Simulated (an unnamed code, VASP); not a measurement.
# ZnS (F-43m) in two plane-wave programs, part 2 of 2

One calculation is typed for both programs; each brings its own data sets. How far apart do they land? The cell is taken from a series of runs on this material, whose earlier steps may have relaxed, scaled, displaced or heated it; both programs get it as it stands.

VASP 6.6.1 and the unnamed code.

So far. Step 2 (VASP: single point, HSE06): The run ends at a pressure of 3.12 GPa.

## (3) the unnamed code: single point, HSE06

Level of this step: the unnamed code beside VASP: Kohn-Sham DFT, plane waves, HSE06 (unnamed code).

The unnamed code runs on its PAW soft_1 files.

The same cell, functional, mesh and smearing now go to the unnamed code.

Contents of input.yaml:

```yaml
crystal:
  lattice:
    - [0.0, 2.67817774, 2.67817774]
    - [2.67817774, 0.0, 2.67817774]
    - [2.67817774, 2.67817774, 0.0]
  atoms:
    - { symbol: Zn, position: [0.0, 0.0, 0.0] }
    - { symbol: S, position: [0.75, 0.75, 0.75] }
basis:
  ecutwfc: 420.0
  ecutrho_ratio: 4
  xc_grid: 2
  fft_grid_basis: typed
  precision: f64
kpoints:
  mp_grid: { grid: [4, 4, 4] }
  band_path: { path: [VBM, CBM], npoints: 1 }
hamiltonian:
  xc: hse06
  pseudopotentials:
    kind: paw
    paw: { folder: soft_1, S: "soft_1/S.paw", Zn: "soft_1/Zn.paw" }
scf:
  max_iter: 60
  occupations: { method: fermi_dirac, width: 0.01 }
output:
  forces: true
checkpoint:
  write: "../host.hyb.run"
  compress: false
  write_wavefunctions: true
  write_every: 100000
```

Started as:

```bash
$ dft run input.yaml --threads 32 --pin off --max-ram 84787MiB --backend cuda --events-out ev --progress --plain --runs-dir out --max-vram 78GiB
```

Numbers of over 12 decimals in the logs are rounded to 6 here.

Output:

```text
Engine: dft, aarch64-unknown-linux-gnu
Pseudopotentials: kind: paw
Pseudopotential: Zn, paw, valence charge 12, recommended cutoff 420 eV (normal), soft_1/Zn.paw
Pseudopotential: S, paw, valence charge 6, recommended cutoff 420 eV (normal), soft_1/S.paw
Functional definition: HSE06
  parameter a = 0.25
  parameter omega = 0.11/bohr
  exchange = pbe_x - a*pbe_x_sr(omega) + a*exact_x_sr(omega)
  correlation = pbe_c
device memory: the entry about to start is reckoned to put 1.8 GiB on a device that reports 170.4 GiB free (of which the cap on the GPU budget leaves the run 78.0 GiB)
GPU FFT provider: cuFFT
GPU libraries: cuBLAS 13.8.1, cuFFT 12.4.0, cuSOLVER 12.3.2
Crystal: 2 atoms, lattice volume = 38.419 Å³
Basis set: ecut = 420 eV, 749 PW (Γ), exchange–correlation on 54×54×54 points (8 copies of the dense FFT grid, shifted against one another)
Bands: 13, of which v1, the nominal top of the filled ones, is band 9 counted from 1 (8 counted from 0)
Symmetry: 24 space group operations
Space group: F-43m (ITA 216), of the structure as read, at distance tolerance 3.4e-5 Å
k-points: 8 of 64 (time reversal used)
Non-local potential: Zn, projectors of the file, l = 0: 2, l = 1: 2, l = 2: 3, l = 3: 1
Non-local potential: S, projectors of the file, l = 0: 2, l = 1: 2, l = 2: 1
PAW form: soft (Blöchl's): semilocal exchange-correlation on the pseudo side does not see the compensation charge
PAW frozen core: Zn, regenerated for the run's functional, and the local potential with it (the file was generated under x = pbe(κ = 0.804, μ = 0.219515), c = pbe(β = 0.066725))
PAW frozen core: S, regenerated for the run's functional, and the local potential with it (the file was generated under x = pbe(κ = 0.804, μ = 0.219515), c = pbe(β = 0.066725))
PAW one-centre angular grid: Zn, 590 points (default); XC on 64 Gauss nodes
PAW one-centre angular grid: S, 110 points (default); XC on 64 Gauss nodes
Initial density: superposition of atomic densities (chi_scale 0.1, normalization cell, long waves kept (reshape's long-wave potential 0.00 eV rms))
Initial wavefunctions: pseudopotential atomic-orbital guess
GPU buffer pool allocated for 19683 grid points (all kernels)
GPU transforms: local potential and band sums: pruned to the plane-wave sphere, on 25×25×25
Functional: x = pbe(κ = 0.804, μ = 0.219515), c = pbe(β = 0.066725), warm-up for x = pbe(κ = 0.804, μ = 0.219515) + 0.25 (exact − pbe) at short range (hse, ω = 0.207870 Å⁻¹), c = pbe(β = 0.066725); HSE06 as pw.x's `hse` composes it (authors' and Libxc's form: `xc: wpbeh`)
SCF iter   1: F=—  HF=-4222.737259 eV  |Δ(HF+E_count)|=         —  Δρ=4.48e-2  dr2=4.65e-1  Hψ=383
preconditioner: auto → none  [insulator: Δε(μ)=2.431 eV  Ē_g=12.676 eV  σ=0.010 eV  W_gap=1.00  n_scr=14 (ndim 8)  ℏωp=25.4 eV  f_vac=0.000  D(μ)=0.00/eV (n_scr^D=0)]
SCF iter   2: F=—  HF=-4222.682466 eV  |Δ(HF+E_count)|=   5.48e-2  Δρ=1.73e-2  dr2=6.46e-2  Hψ=300
SCF iter   3: F=—  HF=-4222.669096 eV  |Δ(HF+E_count)|=   1.34e-2  Δρ=1.16e-2  dr2=2.55e-2  Hψ=298
SCF iter   4: F=—  HF=-4222.665278 eV  |Δ(HF+E_count)|=   3.82e-3  Δρ=3.20e-3  dr2=2.59e-3  Hψ=228
iter 5 solved again at ethr=1.18e-6 eV; its pass at ethr=1.44e-5 eV (dr2=2.12e-4 eV) is discarded
SCF iter   5: F=-4222.665574 eV  HF=-4222.665619 eV  |Δ(HF+E_count)|=   3.41e-4  Δρ=6.99e-4  dr2=1.97e-4  Hψ=530
SCF 1 stopped early in 5 iterations: F = -4222.665574 eV  dr2 = 1.97e-4
  greatest PAW one-centre occupation: 0.983 electrons in one spin orbital (limit 2), on the Zn atom at site 0 (counted from 0), in its partial waves of l = 2
device memory: the entry about to start is reckoned to put 2.5 GiB on a device that reports 170.2 GiB free (of which the cap on the GPU budget leaves the run 78.0 GiB)
GPU FFT provider: cuFFT
GPU libraries: cuBLAS 13.8.1, cuFFT 12.4.0, cuSOLVER 12.3.2
Initial density: handed on by an earlier stage of this run
Initial wavefunctions: those handed on with the density
GPU buffer pool allocated for 19683 grid points (all kernels)
GPU transforms: local potential and band sums: pruned to the plane-wave sphere, on 25×25×25
Functional: x = pbe(κ = 0.804, μ = 0.219515) + 0.25 (exact − pbe) at short range (hse, ω = 0.207870 Å⁻¹), c = pbe(β = 0.066725); HSE06 as pw.x's `hse` composes it (authors' and Libxc's form: `xc: wpbeh`)
Exchange kernel: α = 0.2500, screened, ω = 0.2079 Å⁻¹, Wigner–Seitz truncation, v(0) = 1018.0130 eV·Å³, q-mesh 4×4×4, nearest image of the exchange supercell L = 15.15 Å, pair-density grid 15×15×15, without the augmentation charges, whose exchange is taken in its separable form by FFT convolution over the k-point mesh (sized by the pseudopotential files, 24×24×24 at the most), smooth part of the exact exchange by den
Frozen-core exchange: fock
SCF iter   1: F=—  HF=-4223.379974 eV  |Δ(HF+E_count)|=         —  Δρ=2.33e-2  dr2=1.06e-1  Hψ=531
preconditioner: auto → none  [insulator: Δε(μ)=3.465 eV  Ē_g=14.959 eV  σ=0.010 eV  W_gap=1.00  n_scr=14 (ndim 8)  ℏωp=25.4 eV  f_vac=0.024  D(μ)=0.00/eV (n_scr^D=0)]
SCF iter   2: F=—  HF=-4223.346851 eV  |Δ(HF+E_count)|=   3.31e-2  Δρ=4.37e-3  dr2=6.04e-3  Hψ=437
SCF iter   3: F=—  HF=-4223.354317 eV  |Δ(HF+E_count)|=   7.47e-3  Δρ=3.34e-3  dr2=2.19e-3  Hψ=374
SCF iter   4: F=—  HF=-4223.354270 eV  |Δ(HF+E_count)|=   4.73e-5  Δρ=1.46e-3  dr2=5.99e-4  Hψ=208
SCF iter   5: F=—  HF=-4223.354332 eV  |Δ(HF+E_count)|=   6.22e-5  Δρ=1.42e-4  dr2=3.18e-5  Hψ=207
SCF iter   6: F=—  HF=-4223.354729 eV  |Δ(HF+E_count)|=   3.97e-4  Δρ=5.47e-4  dr2=5.41e-5  Hψ=416
SCF iter   7: F=-4223.354702 eV  HF=-4223.354702 eV  |Δ(HF+E_count)|=   2.63e-5  Δρ=3.34e-5  dr2=4.38e-7  Hψ=313
SCF 2 stopped early in 7 iterations: F = -4223.354702 eV  dr2 = 4.38e-7
  greatest PAW one-centre occupation: 0.986 electrons in one spin orbital (limit 2), on the Zn atom at site 0 (counted from 0), in its partial waves of l = 2
hybrid outer 1: dexx = +9.598e-3 eV, tail = 4.13e-5 eV
GPU FFT provider: cuFFT
GPU libraries: cuBLAS 13.8.1, cuFFT 12.4.0, cuSOLVER 12.3.2
GPU buffer pool allocated for 19683 grid points (all kernels)
GPU transforms: local potential and band sums: pruned to the plane-wave sphere, on 25×25×25
Exchange kernel: α = 0.2500, screened, ω = 0.2079 Å⁻¹, Wigner–Seitz truncation, v(0) = 1018.0130 eV·Å³, q-mesh 4×4×4, nearest image of the exchange supercell L = 15.15 Å, pair-density grid 15×15×15, without the augmentation charges, whose exchange is taken in its separable form by FFT convolution over the k-point mesh (sized by the pseudopotential files, 24×24×24 at the most), smooth part of the exact exchange by den
Frozen-core exchange: fock
SCF iter   1: F=—  HF=-4223.354178 eV  |Δ(HF+E_count)|=         —  Δρ=6.80e-5  dr2=1.70e-6  Hψ=225
preconditioner: auto → none  [insulator: Δε(μ)=3.476 eV  Ē_g=14.677 eV  σ=0.010 eV  W_gap=1.00  n_scr=14 (ndim 8)  ℏωp=25.4 eV  f_vac=0.027  D(μ)=0.00/eV (n_scr^D=0)]
SCF iter   2: F=—  HF=-4223.354179 eV  |Δ(HF+E_count)|=   4.44e-7  Δρ=1.38e-5  dr2=1.66e-7  Hψ=291
SCF iter   3: F=-4223.354180 eV  HF=-4223.354180 eV  |Δ(HF+E_count)|=   7.78e-7  Δρ=5.67e-6  dr2=1.39e-8  Hψ=372
SCF 3 converged in 3 iterations: F = -4223.354180 eV  dr2 = 1.39e-8
  Residual-converged pass: ⟨swp⟩=2.9  Hψ=191  notcnv=0  max |occ|·‖R‖ = 6.4e-6 eV (tolerance 6.7e-6 eV)  dr2=1.40e-8  dr2_onsite=2.27e-8  max |Δocc| = 0.0e0
hybrid outer 2: dexx = +8.214e-7 eV, tail = 8.81e-8 eV, Δε = 4.61e-3 eV (about 2.74e-4 eV left of the loop's levels)
device memory: the entry about to start is reckoned to put 0.3 GiB on a device that reports 167.5 GiB free (of which the cap on the GPU budget leaves the run 78.0 GiB)
NSCF: frozen V_eff on 16 k-points, pencils in batches of 32, up to order 60
device memory: the entry about to start is reckoned to put 0.3 GiB on a device that reports 170.8 GiB free (of which the cap on the GPU budget leaves the run 78.0 GiB)
NSCF: frozen V_eff on 16 k-points, pencils in batches of 32, up to order 60
device memory: the entry about to start is reckoned to put 0.3 GiB on a device that reports 170.4 GiB free (of which the cap on the GPU budget leaves the run 78.0 GiB)
NSCF: frozen V_eff on 16 k-points, pencils in batches of 32, up to order 60
device memory: the entry about to start is reckoned to put 0.3 GiB on a device that reports 167.5 GiB free (of which the cap on the GPU budget leaves the run 78.0 GiB)
NSCF: frozen V_eff on 7 k-points
device memory: the entry about to start is reckoned to put 0.3 GiB on a device that reports 167.5 GiB free (of which the cap on the GPU budget leaves the run 78.0 GiB)
NSCF: frozen V_eff on 2 k-points
device memory: the entry about to start is reckoned to put 0.3 GiB on a device that reports 167.5 GiB free (of which the cap on the GPU budget leaves the run 78.0 GiB)
NSCF: frozen V_eff on 2 k-points
device memory: the entry about to start is reckoned to put 0.3 GiB on a device that reports 170.5 GiB free (of which the cap on the GPU budget leaves the run 78.0 GiB)
NSCF: frozen V_eff on 2 k-points
device memory: the entry about to start is reckoned to put 0.3 GiB on a device that reports 170.5 GiB free (of which the cap on the GPU budget leaves the run 78.0 GiB)
NSCF: frozen V_eff on 2 k-points
device memory: the entry about to start is reckoned to put 0.3 GiB on a device that reports 170.3 GiB free (of which the cap on the GPU budget leaves the run 78.0 GiB)
NSCF: frozen V_eff on 2 k-points
device memory: the entry about to start is reckoned to put 0.3 GiB on a device that reports 170.2 GiB free (of which the cap on the GPU budget leaves the run 78.0 GiB)
NSCF: frozen V_eff on 2 k-points
hybrid SCF converged: 2 outer / 10 inner (+5 warm-up), last move |dexx| = 8.21e-7 eV, tail = 8.81e-8 eV
Stability not checked: this state was not tested for a lower state beside it, because the functional holds exact exchange (a hybrid, or Hartree-Fock), whose exchange loop this test does not read (fock_operator; see scf.lower_state_search)
Free energy (F): -4223.354180 eV
Frozen-core exchange: fock
Harris-Foulkes:  -4223.354180 eV  (|F-HF|=2.26e-8)
Internal energy: -4223.354180 eV  (E = F + TS)
E sigma→0 (E₀):  -4223.354180 eV
Fermi energy:    7.134694 eV
--- Per-component energies (eV) ---
  E_band       = -22.635640
  E_kinetic    = 253.256808
  E_local      = -2262.144538  (includes V_loc(G=0)·N_el)
  E_nonlocal   = 861.102001
  E_hartree    = 866.895907
  E_xc         = -134.717169
  E_vxc        = -107.906884  (∫ρ·V_xc dr)
  E_exx        = -53.303516  (= α·E_x^exact, valence–valence)
  E_paw        = -2490.462686  (= ΣΔE_a)
  E_vpaw       = -394.124768  (= ΣTr[D̂ρ^β])
  E_aug_tail   = -0.000266  (compensation charges beyond the density's cutoff)
  E_ewald      = -1264.528041
  E_core_change = 0.547321  (= ΣΔE_core)
  E_smearing   = -0.000000  (= −TS)
  E_closure    = 0.000001  (closes the sum)
  Σ components = -4223.354180   (vs F -4223.354180, Δ=0.00e0)
--- Forces (eV/Å), atoms counted from 1 ---
  atom   1  Zn    -0.00000000    -0.00000000     0.00000000
  atom   2  S      0.00000000    -0.00000000     0.00000000
  max |Σ_I F_I| component: 4.28e-17 eV/Å
--- Band table (eV; the first three rows and the last of 8) ---
  k-point 0: bands = [... 5 lower, -2.1486, 5.3911, 5.3911, 5.3911, 8.8673, 13.0616]
  k-point 1: bands = [... 5 lower, -2.1479, 2.2692, 4.8770, 4.8770, 10.2283, 13.7052]
  k-point 2: bands = [... 5 lower, -1.8982, -0.3855, 4.4390, 4.4390, 10.0116, 13.5567]
  k-point 7: bands = [... 5 lower, -1.6739, 0.4306, 2.3079, 2.4063, 12.1688, 13.0637]
  guard bands above this table: 2 of the run's 13 bands. The solve was not asked for them (output.publish_guard_bands: true or output.eigenvalues: true publishes all)
```

Run time: 7.7 s. Hardware: 1 × NVIDIA GB200 (shared by up to 2 runs) with 32 threads of Arm Neoverse V2, shared host; peak memory 0.86 GiB.

In the SCF lines HF is the Harris–Foulkes energy and dr2 the Hartree energy of the density residual, in eV; the loop may stop once dr2 is under the threshold and the program's other checks hold. Hψ counts applications of the Hamiltonian.

## (4) Differences

Known differences besides the potentials themselves: exact exchange at q = 0 is treated differently, which shows on coarse meshes; VASP keeps PBE cores, the unnamed code makes them for the functional; the cutoff is 420 eV in the unnamed code and 400 eV in VASP; VASP takes a coarser grid for exact exchange (PRECFOCK = Fast). Total energies have different zeros and are not compared.

The two programs side by side:

```
              quantity  unnamed  VASP  difference
gap on the k mesh (eV)   3.476  3.470      +0.007
```

A gap on the mesh is an upper bound, since the band edges may lie between its points.

## (5) Results

```json
{
 "difference in gap on the k mesh (single point, HSE06)": "0.0066 eV"
}
```

The difference in gap on the k mesh is 0.0066 eV (single point, HSE06), within the 0.08 eV picked in this series as the mark of a large difference. Such differences can come from data sets, numerical settings and the points named under the comparisons, not from the functional's error against experiment.

[Lines on the potential files, build, host, timing and source positions are cut from VASP's logs without a mark.]

[Logs are printed without paths, hosts, clocks, repeated set-up lines and the standing remarks that a program may print on its own settings, such as how far it seeks lower states.]

[Hosts, paths, dates, database ids (printed as entryN), source tags and the programs' standing remarks are cut or masked in the printed files.]

[VASP runs that did not converge can be left out without a line of their own.]
